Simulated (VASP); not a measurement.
# MgTl (Pm-3m) in VASP: single point with r2SCAN

Aim: the single point of MgTl with r2SCAN.

Everything below comes from runs of VASP 6.6.1. Logs are shortened: lines on timing, memory, paths and dates and some standing lists are left out, and cuts for length are marked.

**1. The cell of the first run**

It takes space group Pm-3m (No. 221, cubic). Conventional cell: a = 3.628 Å, b = 3.628 Å, c = 3.628 Å, α = 90.00°, β = 90.00°, γ = 90.00°. Within 4.1 Å of Mg (site symmetry m-3m) lie 8 Tl at 3.14 Å and 6 Mg at 3.63 Å. Within 4.1 Å of Tl (site symmetry m-3m) lie 8 Mg at 3.14 Å and 6 Tl at 3.63 Å.

**2. Single point, r2SCAN**

Contents of POSCAR:

```
MgTl
1.0
    7.2560000000      0.0000000000      0.0000000000
    0.0000000000      3.6280000000      0.0000000000
    0.0000000000      0.0000000000      3.6280000000
Mg Tl
2 2
Direct
    0.0000000000      0.0000000000      0.0000000000
    0.5000000000      0.0000000000      0.0000000000
    0.2500000000      0.5000000000      0.5000000000
    0.7500000000      0.5000000000      0.5000000000
```

Contents of INCAR.step1:

```
PREC     = Accurate       # precision mode
ENCUT    = 660            # plane-wave cutoff, eV
ISMEAR   = -1             # smearing method
SIGMA    = 0.1            # smearing width, eV
LREAL    = F              # projectors in reciprocal space
LASPH    = T              # aspherical terms in the spheres
NELM     = 120            # most SCF steps
NBANDS   = 23             # bands
GGA      = PE             # functional
ALGO     = Normal         # electronic algorithm
EDIFF    = 1E-5           # SCF threshold, eV
LWAVE    = T              # write WAVECAR
LCHARG   = F              # write CHGCAR
GGA_COMPAT= F
```

Contents of INCAR.step2:

```
PREC     = Accurate       # precision mode
ENCUT    = 660            # plane-wave cutoff, eV
EDIFF    = 1E-6           # SCF threshold, eV
ISMEAR   = -1             # smearing method
SIGMA    = 0.1            # smearing width, eV
LREAL    = F              # projectors in reciprocal space
LASPH    = T              # aspherical terms in the spheres
NELM     = 120            # most SCF steps
ALGO     = Normal         # electronic algorithm
ISIF     = 2              # what is computed and relaxed
LWAVE    = F              # write WAVECAR
LCHARG   = F              # write CHGCAR
METAGGA  = R2SCAN         # meta-GGA
LMIXTAU  = T            
NBANDS   = 23             # bands
ISTART   = 1            
GGA_COMPAT= F
```

Contents of KPOINTS:

```
Automatic mesh
0
Gamma
  2 4 4
```

Potentials or basis: VASP PAW PBE potentials, release 64 (Mg, Tl_d).

Started as:

```console
$ cat potpaw_PBE.64/Mg/POTCAR potpaw_PBE.64/Tl_d/POTCAR > POTCAR
$ cp INCAR.step1 INCAR
$ mpirun -np 1 vasp_std > vasp.out
$ cp INCAR.step2 INCAR
$ mpirun -np 1 vasp_std > vasp.out
```

OUTCAR:

```text
PREC = Accurate
   ENCUT = 660
   EDIFF = 1E-6
   ISMEAR = -1
   LREAL = F
   LASPH = T
   NELM = 120
   ISIF = 2
   METAGGA = R2SCAN
   ISTART = 1

 ion  position               nearest neighbor table
   1  0.000  0.000  0.000-   3 3.14   4 3.14   3 3.14   4 3.14   3 3.14   4 3.14   3 3.14   4 3.14
                             2 3.63   2 3.63
   2  0.500  0.000  0.000-   3 3.14   4 3.14   3 3.14   4 3.14   3 3.14   4 3.14   3 3.14   4 3.14
                             1 3.63   1 3.63
   3  0.250  0.500  0.500-   1 3.14   2 3.14   1 3.14   2 3.14   1 3.14   2 3.14   1 3.14   2 3.14
                             4 3.63   4 3.63
   4  0.750  0.500  0.500-   1 3.14   2 3.14   1 3.14   2 3.14   1 3.14   2 3.14   1 3.14   2 3.14
                             3 3.63   3 3.63

  LATTYP: Found a simple tetragonal cell.
 ALAT       =     3.6280000000
 C/A-ratio  =     2.0000000000

  Lattice vectors:

 A1 = (   0.0000000000,   3.6280000000,   0.0000000000)
 A2 = (   0.0000000000,   0.0000000000,   3.6280000000)
 A3 = (   7.2560000000,   0.0000000000,   0.0000000000)

Analysis of symmetry for initial positions (statically):
=====================================================================
 Subroutine PRICEL returns following result:

  LATTYP: Found a simple cubic cell.
 ALAT       =     3.6280000000

  Lattice vectors:

 A1 = (   3.6280000000,   0.0000000000,   0.0000000000)
 A2 = (   0.0000000000,   3.6280000000,   0.0000000000)
 A3 = (   0.0000000000,   0.0000000000,   3.6280000000)

   2 primitive cells build up your supercell.

 Routine SETGRP: Setting up the symmetry group for a
 simple tetragonal supercell.

 Subroutine GETGRP returns: Found 16 space group operations
 (whereof 16 operations were pure point group operations)
 out of a pool of 16 trial point group operations.

The static configuration has the point symmetry D_4h.

Analysis of symmetry for dynamics (positions and initial velocities):
=====================================================================
 Subroutine PRICEL returns following result:

  LATTYP: Found a simple cubic cell.
 ALAT       =     3.6280000000

  Lattice vectors:

 A1 = (   3.6280000000,   0.0000000000,   0.0000000000)
 A2 = (   0.0000000000,   3.6280000000,   0.0000000000)
 A3 = (   0.0000000000,   0.0000000000,   3.6280000000)

   2 primitive cells build up your supercell.

 Routine SETGRP: Setting up the symmetry group for a
 simple tetragonal supercell.

[... 89 lines left out ...]
   ENCUT  =  660.0 eV  48.51 Ry    6.96 a.u.  15.20  7.60  7.60*2*pi/ulx,y,z
   NELM   =    120;   NELMIN=  2; NELMDL=  0     # of ELM steps
   EDIFF  = 0.1E-05   stopping-criterion for ELM
   LREAL  =      F    real-space projection
   EDIFFG = 0.1E-04   stopping-criterion for IOM
   NSW    =      0    number of steps for IOM
   IBRION =     -1    ionic relax: 0-MD 1-quasi-New 2-CG
   NFREE  =      0    steps in history (QN), initial steepest desc. (CG)
   ISIF   =      2    stress and relaxation
   ISYM   =      2    0-nonsym 1-usesym 2-fastsym
   POTIM  = 0.5000    time-step for ionic-motion
   TEBEG  =    0.0;   TEEND  =   0.0 temperature during run
   PSTRESS=    0.0 pullay stress
   NELECT =      30.0000    total number of electrons
   NUPDOWN=      -1.0000    fix difference up-down
   EMIN   =  10.00;   EMAX   =-10.00  energy-range for DOS
   EFERMI =   0.00;   METHOD = LEGACY
   ISMEAR =    -1;   SIGMA  =   0.10  broadening in eV -4-tet -1-fermi 0-gaus
   EFERMI_NEDOS =   21; number of points for ismear=-14 and -15
   IALGO  =     38    algorithm
   IMIX   =      4    mixing-type and parameters
     AMIX     =   0.40;   BMIX     =  1.00
     AMIX_MAG =   1.60;   BMIX_MAG =  1.00
  volume/ion in A,a.u.               =      23.88       161.13
  Fermi-wavevector in a.u.,A,eV,Ry     =   1.112853  2.102988 16.850037  1.238443
  Thomas-Fermi vector in A             =   2.249432
   LORBIT       =      0    0 simple, 1 ext, 2 COOP (PROOUT), +10 PAW based schemes
   METAGGA = R2SCAN    functional components
   LHFCALC =     F    Hartree Fock is set to
   AEXX    =    0.0000 exact exchange contribution
   IVDW    =     0    specifies the selected vdW correction
   LEPSILON=     F    determine dielectric tensor
   LRPA    =     F    only Hartree local field effects (RPA)
 non-spin polarized calculation
  energy-cutoff  :      660.00
  volume of cell :       95.51
 maximum number of plane-waves:      3708
 NGX is ok and might be reduce to    64
   NGX = 31   NGY = 15   NGZ = 15

 number of electron      29.9999999 magnetization

 Free energy of the ion-electron system (eV)
  ---------------------------------------------------
  ext. energy  EPLUGINS =         0.00000000
  ---------------------------------------------------
  free energy    TOTEN  =      -114.39115392 eV

  energy without entropy =     -114.29910967  energy(sigma->0) =     -114.34513179

 E-fermi :   5.4924     XC(G=0): -10.5344

 val. band max:        5.4656734471   @ k =   0.5000   0.2500   0.2500
 cond. band min:       5.5464768370   @ k =   0.0000   0.5000   0.0000
 fundamental gap:      0.0808033899
 Fermi energy:         5.4924413160

 k-point     1 :       0.0000    0.0000    0.0000
  band No.  band energies     occupation
      1      -6.7472      2.00000
      2      -6.7472      2.00000
      3      -6.7081      2.00000
      4      -6.5120      2.00000
      5      -6.5120      2.00000
      6      -6.4759      2.00000
[... 301 lines left out ...]
     22      10.6677      0.00000
     23      10.6677      0.00000

------------------------ aborting loop because EDIFF is reached ----------------------------------------

  FORCE on cell =-STRESS in cart. coord.  units (eV):
  Direction    XX          YY          ZZ          XY          YZ          ZX
  --------------------------------------------------------------------------------------
  -------------------------------------------------------------------------------------
  Total        0.4335898      0.4331144      0.4331144     -0.0000000      0.0000000     -0.0000000
  in kB        7.2737398      7.2657663      7.2657663     -0.0000000      0.0000000     -0.0000000
  external PRESSURE =       7.2684241 kB  Pullay stress =       0.0000000 kB

 VOLUME and BASIS-vectors are now :
 -----------------------------------------------------------------------------
  energy-cutoff  :      660.00
  volume of cell :       95.51
      direct lattice vectors                 reciprocal lattice vectors
     7.256000000  0.000000000  0.000000000     0.137816979  0.000000000  0.000000000
     0.000000000  3.628000000  0.000000000     0.000000000  0.275633958  0.000000000
     0.000000000  0.000000000  3.628000000     0.000000000  0.000000000  0.275633958

 POSITION                                       TOTAL-FORCE (eV/Angst)
 -----------------------------------------------------------------------------------
      0.00000      0.00000      0.00000        -0.000000     -0.000000     -0.000000
      3.62800      0.00000      0.00000        -0.000000     -0.000000     -0.000000
      1.81400      1.81400      1.81400        -0.000000     -0.000000     -0.000000
      5.44200      1.81400      1.81400         0.000000      0.000000      0.000000
 -----------------------------------------------------------------------------------
    total drift:                                0.000000     -0.000000      0.000000

  FREE ENERGIE OF THE ION-ELECTRON SYSTEM (eV)
  ---------------------------------------------------
  free  energy   TOTEN  =      -114.3911539187 eV

  energy  without entropy=     -114.2991096662  energy(sigma->0) =     -114.34513179
```

OUTCAR.step1:

```text
PREC = Accurate
   ENCUT = 660
   ISMEAR = -1
   LREAL = F
   LASPH = T
[... 545 lines left out ...]
      0.00000      0.00000      0.00000        -0.000000     -0.000000      0.000000
      3.62800      0.00000      0.00000        -0.000000     -0.000000      0.000000
      1.81400      1.81400      1.81400         0.000000      0.000000     -0.000000
      5.44200      1.81400      1.81400         0.000000     -0.000000     -0.000000
 -----------------------------------------------------------------------------------
    total drift:                                0.000000     -0.000000      0.000000

  FREE ENERGIE OF THE ION-ELECTRON SYSTEM (eV)
  ---------------------------------------------------
  free  energy   TOTEN  =        -7.2624757534 eV

  energy  without entropy=       -7.1695620886  energy(sigma->0) =       -7.21601892
```

OSZICAR.step1:

```text
N       E                     dE             d eps       ncg     rms          rms(c)
DAV:   1     0.150765687945E+03    0.15077E+03   -0.16791E+04   560   0.140E+03
DAV:   2    -0.387093885561E+01   -0.15464E+03   -0.14970E+03   629   0.270E+02
DAV:   3    -0.739252334934E+01   -0.35216E+01   -0.35038E+01   643   0.345E+01
DAV:   4    -0.741699267748E+01   -0.24469E-01   -0.24467E-01   636   0.299E+00
DAV:   5    -0.741734241115E+01   -0.34973E-03   -0.34973E-03   657   0.359E-01    0.390E+00
DAV:   6    -0.730547236078E+01    0.11187E+00   -0.12862E-01   615   0.255E+00    0.270E+00
DAV:   7    -0.726419827111E+01    0.41274E-01   -0.74481E-02   580   0.191E+00    0.906E-01
DAV:   8    -0.726257156888E+01    0.16267E-02   -0.69746E-03   650   0.490E-01    0.681E-02
DAV:   9    -0.726247556021E+01    0.96009E-04   -0.37199E-04   636   0.976E-02    0.385E-02
DAV:  10    -0.726247575341E+01   -0.19320E-06   -0.18308E-05   538   0.268E-02
   1 F= -.72624758E+01 E0= -.72160189E+01  d E =-.929137E-01
```

Wall time 74 s (1 thread of AMD EPYC 9R45 (Zen 5), shared host); peak memory 0.23 GiB.

Results:

* Free energy: -114.3912 eV
* Pressure: 0.7 GPa
* Band gap on the k mesh: zero (bands 15 and 16 overlap by 5.35 eV)

Caveat: the k points lie up to 0.43 Å⁻¹ apart, too coarse for converged energies and pressures of a metal; the PAW data sets were made with another functional, which shifts forces and pressure a little; spin-orbit coupling is left out, which moves the levels of the heavy elements.
